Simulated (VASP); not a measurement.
# InBi (P4/nmm) in VASP: relaxation of cell and atoms with r2SCAN

Aim: the relaxation of cell and atoms of InBi with r2SCAN.

Program: VASP 6.6.1. These are calculated values, not measurements. Logs are shortened: lines on timing, memory, paths and dates and some standing lists are left out, and cuts for length are marked.

## Step 1: The cell of the first run

Symmetry: P4/nmm, No. 129, tetragonal system. Conventional cell: a = 4.959 Å, b = 4.959 Å, c = 4.840 Å, α = 90.00°, β = 90.00°, γ = 90.00°. Within 4.1 Å of In (site symmetry -4m2) lie 8 Bi at 3.12 to 3.85 Å and 4 In at 3.51 Å. Within 4.1 Å of Bi (site symmetry 4mm) lie 8 In at 3.12 to 3.85 Å and 4 Bi at 3.66 Å.

## Step 2: Relaxation of cell and atoms, r2SCAN

POSCAR reads:

```
InBi
1.0
    4.9589000000      0.0000000000      0.0000000000
    0.0000000000      4.9589000000      0.0000000000
    0.0000000000      0.0000000000      4.8396000000
In Bi
2 2
Direct
    0.0000000000      0.0000000000      0.0000000000
    0.5000000000      0.5000000000      0.0000000000
    0.0000000000      0.5000000000      0.3918000000
    0.5000000000      0.0000000000      0.6082000000
```

INCAR.step1 reads:

```
PREC = Accurate
ENCUT = 600
ISMEAR = 0
SIGMA = 0.1
LREAL = False
LASPH = True
NELM = 80
GGA = PE
ALGO = Normal
EDIFF = 1E-4
LWAVE = True
LCHARG = False
KPAR = 4
```

INCAR.step2 reads:

```
PREC = Accurate
ENCUT = 600
EDIFF = 1E-6
ISMEAR = 0
SIGMA = 0.1
LREAL = False
LASPH = True
NELM = 80
ALGO = Normal
ISIF = 3
LWAVE = False
LCHARG = False
METAGGA = R2SCAN
LMIXTAU = True
IBRION = 2
NSW = 80
EDIFFG = -0.005
ISTART = 1
KPAR = 4
```

KPOINTS reads:

```
regular mesh
0
Gamma
  8 8 8
```

Potentials or basis: VASP PAW PBE potentials, release 64 (In_d, Bi_d).

Run with:

```
cat potpaw_PBE.64/In_d/POTCAR potpaw_PBE.64/Bi_d/POTCAR > POTCAR
cp INCAR.step1 INCAR
mpirun -np 4 vasp_std > vasp.out
cp INCAR.step2 INCAR
mpirun -np 4 vasp_std > vasp.out
```

OUTCAR:

```text
PREC = Accurate
   ENCUT = 600
   EDIFF = 1E-6
   ISMEAR = 0
   LREAL = False
   LASPH = True
   NELM = 80
   ISIF = 3
   METAGGA = R2SCAN
   IBRION = 2
   NSW = 80
   EDIFFG = -0.005
   ISTART = 1

 ion  position               nearest neighbor table
   1  0.000  0.000  0.000-   3 3.12   4 3.12   3 3.12   4 3.12   2 3.51   2 3.51   2 3.51   2 3.51
                             4 3.85   4 3.85   3 3.85   3 3.85
   2  0.500  0.500  0.000-   3 3.12   4 3.12   4 3.12   3 3.12   1 3.51   1 3.51   1 3.51   1 3.51
                             4 3.85   4 3.85   3 3.85   3 3.85
   3  0.000  0.500  0.392-   1 3.12   2 3.12   1 3.12   2 3.12   4 3.66   4 3.66   4 3.66   4 3.66
                             2 3.85   1 3.85   2 3.85   1 3.85
   4  0.500  0.000  0.608-   1 3.12   2 3.12   2 3.12   1 3.12   3 3.66   3 3.66   3 3.66   3 3.66
                             1 3.85   2 3.85   1 3.85   2 3.85

  LATTYP: Found a simple tetragonal cell.
 ALAT       =     4.9589000000
 C/A-ratio  =     0.9759422453

  Lattice vectors:

 A1 = (   4.9589000000,   0.0000000000,   0.0000000000)
 A2 = (   0.0000000000,   4.9589000000,   0.0000000000)
 A3 = (   0.0000000000,   0.0000000000,   4.8396000000)

Analysis of symmetry for initial positions (statically):
=====================================================================
 Subroutine PRICEL returns:
 Original cell was already a primitive cell.

 Routine SETGRP: Setting up the symmetry group for a
 simple tetragonal supercell.

 Subroutine GETGRP returns: Found 16 space group operations
 (whereof  8 operations were pure point group operations)
 out of a pool of 16 trial point group operations.

The static configuration has the point symmetry D_2d.
 The point group associated with its full space group is D_4h.

Analysis of symmetry for dynamics (positions and initial velocities):
=====================================================================
 Subroutine PRICEL returns:
 Original cell was already a primitive cell.

 Routine SETGRP: Setting up the symmetry group for a
 simple tetragonal supercell.

 Subroutine GETGRP returns: Found 16 space group operations
 (whereof  8 operations were pure point group operations)
 out of a pool of 16 trial point group operations.

The dynamic configuration has the point symmetry D_2d.
 The point group associated with its full space group is D_4h.

 Subroutine INISYM returns: Found 16 space group operations
 (whereof  8 operations are pure point group operations),
 and found     1 'primitive' translations

----------------------------------------------------------------------------------------

                                     Primitive cell

  volume of cell :     119.0091

  direct lattice vectors                    reciprocal lattice vectors
     4.958900000  0.000000000  0.000000000     0.201657626  0.000000000  0.000000000
     0.000000000  4.958900000  0.000000000     0.000000000  0.201657626  0.000000000
     0.000000000  0.000000000  4.839600000     0.000000000  0.000000000  0.206628647

  length of vectors
     4.958900000  4.958900000  4.839600000     0.201657626  0.201657626  0.206628647

  position of ions in fractional coordinates (direct lattice)
     0.000000000  0.000000000  0.000000000
     0.500000000  0.500000000  0.000000000
     0.000000000  0.500000000  0.391800000
     0.500000000  0.000000000  0.608200000

  ion indices of the primitive-cell ions
   primitive index   ion index
                 1           1
                 2           2
                 3           3
                 4           4

----------------------------------------------------------------------------------------

 KPOINTS: regular mesh

Automatic generation of k-mesh.
 Grid dimensions read from file:
 generate k-points for:    8    8    8

 Generating k-lattice:

  Cartesian coordinates                     Fractional coordinates (reciprocal lattice)
     0.025207203  0.000000000  0.000000000     0.125000000  0.000000000  0.000000000
     0.000000000  0.025207203  0.000000000     0.000000000  0.125000000  0.000000000
     0.000000000  0.000000000  0.025828581     0.000000000  0.000000000  0.125000000

  Length of vectors
     0.025207203  0.025207203  0.025828581

  Shift w.r.t. Gamma in fractional coordinates (k-lattice)
     0.000000000  0.000000000  0.000000000

 Subroutine IBZKPT returns following result:
 ===========================================

 Found     75 irreducible k-points:

 Following reciprocal coordinates:
            Coordinates               Weight
  0.000000  0.000000  0.000000      1.000000
  0.125000  0.000000  0.000000      4.000000
  0.250000  0.000000  0.000000      4.000000
  0.375000  0.000000  0.000000      4.000000
  0.500000  0.000000  0.000000      2.000000
  0.125000  0.125000  0.000000      4.000000
[... 16 lines left out ...]
  0.375000  0.125000  0.125000     16.000000
  0.500000  0.125000  0.125000      8.000000
 [... further k-points ...]
   k-points           NKPTS =     75   k-points in BZ     NKDIM =     75   number of bands    NBANDS=     33
   number of dos      NEDOS =    301   number of ions     NIONS =      4
   total plane-waves  NPLWV =  64000
   dimension x,y,z NGX =    40 NGY =   40 NGZ =   40
   dimension x,y,z NGXF=    80 NGYF=   80 NGZF=   80
   ions per type =               2   2
   NGX,Y,Z   is equivalent  to a cutoff of  13.41, 13.41, 13.74 a.u.
   NGXF,Y,Z  is equivalent  to a cutoff of  26.82, 26.82, 27.48 a.u.
 SYSTEM =  unknown system
   PREC   = accura    normal or accurate (medium, high low for compatibility)
   ISTART =      1    job   : 0-new  1-cont  2-samecut
   ICHARG =      0    charge: 1-file 2-atom 10-const
   ISPIN  =      1    spin polarized calculation?
   LNONCOLLINEAR =      F non collinear calculations
   LSORBIT =      F    spin-orbit coupling
   LASPH  =      T    aspherical Exc in radial PAW
   ENCUT  =  600.0 eV  44.10 Ry    6.64 a.u.   9.90  9.90  9.67*2*pi/ulx,y,z
   NELM   =     80;   NELMIN=  2; NELMDL=  0     # of ELM steps
   EDIFF  = 0.1E-05   stopping-criterion for ELM
   LREAL  =      F    real-space projection
   EDIFFG = -.5E-02   stopping-criterion for IOM
   NSW    =     80    number of steps for IOM
   IBRION =      2    ionic relax: 0-MD 1-quasi-New 2-CG
   NFREE  =      1    steps in history (QN), initial steepest desc. (CG)
   ISIF   =      3    stress and relaxation
   ISYM   =      2    0-nonsym 1-usesym 2-fastsym
   POTIM  = 0.5000    time-step for ionic-motion
   TEBEG  =    0.0;   TEEND  =   0.0 temperature during run
   PSTRESS=    0.0 pullay stress
   NELECT =      56.0000    total number of electrons
   NUPDOWN=      -1.0000    fix difference up-down
   EMIN   =  10.00;   EMAX   =-10.00  energy-range for DOS
   EFERMI =   0.00;   METHOD = LEGACY
   ISMEAR =     0;   SIGMA  =   0.10  broadening in eV -4-tet -1-fermi 0-gaus
   EFERMI_NEDOS =   21; number of points for ismear=-14 and -15
   IALGO  =     38    algorithm
   IMIX   =      4    mixing-type and parameters
     AMIX     =   0.40;   BMIX     =  1.00
     AMIX_MAG =   1.60;   BMIX_MAG =  1.00
  volume/ion in A,a.u.               =      29.75       200.78
  Fermi-wavevector in a.u.,A,eV,Ry     =   1.273339  2.406262 22.060388  1.621393
  Thomas-Fermi vector in A             =   2.406168
   LORBIT       =      0    0 simple, 1 ext, 2 COOP (PROOUT), +10 PAW based schemes
   METAGGA = R2SCAN    functional components
   LHFCALC =     F    Hartree Fock is set to
   AEXX    =    0.0000 exact exchange contribution
   IVDW    =     0    specifies the selected vdW correction
   LEPSILON=     F    determine dielectric tensor
   LRPA    =     F    only Hartree local field effects (RPA)
 conjugate gradient relaxation of ions
 non-spin polarized calculation
 Gauss-broadening in eV      SIGMA  =   0.10
  energy-cutoff  :      600.00
  volume of cell :      119.01
 maximum number of plane-waves:      3996
 NGX is ok and might be reduce to    40
   NGX = 19   NGY = 19   NGZ = 19

--------------------------------------- Ionic step        1  -------------------------------------------

 number of electron      55.9999998 magnetization

 Free energy of the ion-electron system (eV)
  ---------------------------------------------------
  ext. energy  EPLUGINS =         0.00000000
  ---------------------------------------------------
  free energy    TOTEN  =      -162.18163194 eV

  energy without entropy =     -162.17611771  energy(sigma->0) =     -162.17887483

------------------------ aborting loop because EDIFF is reached ----------------------------------------

  FORCE on cell =-STRESS in cart. coord.  units (eV):
  Direction    XX          YY          ZZ          XY          YZ          ZX
  --------------------------------------------------------------------------------------
  -------------------------------------------------------------------------------------
  Total        0.5646625      0.5646625      1.1184068      0.0000000     -0.0000000      0.0000000
  in kB        7.6018516      7.6018516     15.0567149      0.0000000     -0.0000000      0.0000000
  external PRESSURE =      10.0868060 kB  Pullay stress =       0.0000000 kB
[... 95 lines left out ...]
  FREE ENERGIE OF THE ION-ELECTRON SYSTEM (eV)
  ---------------------------------------------------
  free  energy   TOTEN  =      -162.1959743712 eV

  energy  without entropy=     -162.1903291420  energy(sigma->0) =     -162.19315176

[... ionic steps 4 to 8 ...]

--------------------------------------- Ionic step        9  -------------------------------------------

 number of electron      55.9999979 magnetization

------------------------ aborting loop because EDIFF is reached ----------------------------------------

  FORCE on cell =-STRESS in cart. coord.  units (eV):
  Direction    XX          YY          ZZ          XY          YZ          ZX
  --------------------------------------------------------------------------------------
  -------------------------------------------------------------------------------------
  Total       -0.0907921     -0.0907921      0.1062279      0.0000000      0.0000000     -0.0000000
  in kB       -1.1490744     -1.1490744      1.3444312      0.0000000      0.0000000     -0.0000000
  external PRESSURE =      -0.3179059 kB  Pullay stress =       0.0000000 kB
[... 61 lines left out ...]
  energy  without entropy=     -162.2518715748  energy(sigma->0) =     -162.25538026

--------------------------------------- Ionic step       11  -------------------------------------------

 number of electron      55.9999974 magnetization

 Free energy of the ion-electron system (eV)
  ---------------------------------------------------
  ext. energy  EPLUGINS =         0.00000000
  ---------------------------------------------------
  free energy    TOTEN  =      -162.25932337 eV

  energy without entropy =     -162.25262152  energy(sigma->0) =     -162.25597245

 E-fermi :   6.2956     XC(G=0): -10.3623

 val. band max:        6.2938579567   @ k =   0.0000   0.0000   0.2500
 cond. band min:       6.3064441635   @ k =   0.1250   0.1250   0.3750
 fundamental gap:      0.0125862068
 Fermi energy:         6.2955747723

 k-point     1 :       0.0000    0.0000    0.0000
  band No.  band energies     occupation
      1     -16.8392      2.00000
      2     -16.8391      2.00000
      3     -16.8214      2.00000
      4     -16.8214      2.00000
      5     -16.8019      2.00000
      6     -16.8019      2.00000
[... 853 lines left out ...]
     32       9.0291      0.00000
     33      10.4357      0.00000

 [... further k-points ...]

------------------------ aborting loop because EDIFF is reached ----------------------------------------

  FORCE on cell =-STRESS in cart. coord.  units (eV):
  Direction    XX          YY          ZZ          XY          YZ          ZX
  --------------------------------------------------------------------------------------
  -------------------------------------------------------------------------------------
  Total       -0.0142636     -0.0142636     -0.0083591      0.0000000      0.0000000      0.0000000
  in kB       -0.1808864     -0.1808864     -0.1060077      0.0000000      0.0000000      0.0000000
  external PRESSURE =      -0.1559268 kB  Pullay stress =       0.0000000 kB
[... 19 lines left out ...]
  FREE ENERGIE OF THE ION-ELECTRON SYSTEM (eV)
  ---------------------------------------------------
  free  energy   TOTEN  =      -162.2593233738 eV

  energy  without entropy=     -162.2526215216  energy(sigma->0) =     -162.25597245

 reached required accuracy - stopping structural energy minimisation
```

Run time: 16 min. Hardware: 4 MPI ranks of Intel Xeon 6975P-C (Granite Rapids), shared host; peak memory 0.49 GiB.

Results:

```
Free energy                            : -162.2593 eV
Relaxed volume                         : 31.58 Å³/atom
Relaxed cell                           : a = 4.856 Å, b = 4.856 Å, c = 5.357 Å, α = 90.00°, β = 90.00°, γ = 90.00°
Space group after relaxing (to 0.05 Å) : P4/nmm (No. 129)
Energy gained by relaxing              : 19.4 meV/atom
Ionic steps                            : 11
Pressure after relaxing                : 0.0 GPa
Largest force after relaxing           : 0.005 eV/Å
Band gap on the k mesh                 : zero (band 28 reaches 7.21 eV, above the bottom of band 29 at 5.26 eV)
```

Forces in eV/Å, atoms in the order of the input:
```
In   0.000  0.000  0.000
In   0.000  0.000  0.000
Bi   0.000  0.000 -0.005
Bi   0.000  0.000  0.005
```

The path:
```tsv
step	energy change (eV)	largest force (eV/Å)	pressure (GPa)	volume (Å³)
1	0.0000	0.1921	1.01	119.01
2	-0.0142	0.2447	-0.22	122.26
3	-0.0143	0.2493	-0.34	122.59
4	-0.0248	0.2284	-0.29	122.79
5	-0.0516	0.1634	-0.12	123.36
6	-0.0729	0.0916	0.61	124.31
7	-0.0766	0.0339	-0.18	127.08
8	-0.0768	0.0442	-0.01	126.53
9	-0.0768	0.0436	-0.03	126.59
10	-0.0773	0.0283	-0.03	126.52
11	-0.0777	0.0049	-0.02	126.34
```

Final structure:
```
In Bi
1.0
     4.85626    0.00000    0.00000
     0.00000    4.85626    0.00000
     0.00000    0.00000    5.35712
In Bi
2 2
Direct
  0.00000 0.00000 0.00000
  0.50000 0.50000 0.00000
  0.00000 0.50000 0.35554
  0.50000 0.00000 0.64446
```

Levels at points of the mesh, in eV from the Fermi level:
```
           k point  band 24  band 25  band 26  band 27  band 28  band 29  band 30  band 31  band 32  band 33
(0.00, 0.00, 0.00)    -2.99    -2.99    -2.24    -1.53     0.92     1.04     1.04     3.08     3.11     3.11
(0.50, 0.00, 0.00)    -4.91    -2.35    -2.35    -1.30    -1.30     1.68     1.68     3.25     3.25     4.47
(0.50, 0.50, 0.00)    -6.11    -1.87    -1.87    -0.78    -0.78     0.56     0.56     1.08     1.08     6.80
(0.00, 0.00, 0.50)    -2.00    -1.63    -1.63    -1.44    -1.44    -1.03     1.82     2.26     3.79     4.58
(0.50, 0.00, 0.50)    -6.11    -0.86    -0.86    -0.62    -0.62     0.21     0.21     2.64     2.64     4.74
(0.50, 0.50, 0.50)    -5.27    -3.75    -3.75    -3.41    -3.41     4.63     4.63     5.06     5.06     6.83
```

Caveat: the PAW data sets were made with another functional, which shifts forces and pressure a little; spin-orbit coupling is left out, which moves the levels of the heavy elements. Zero-point motion and thermal expansion aren't in these numbers.
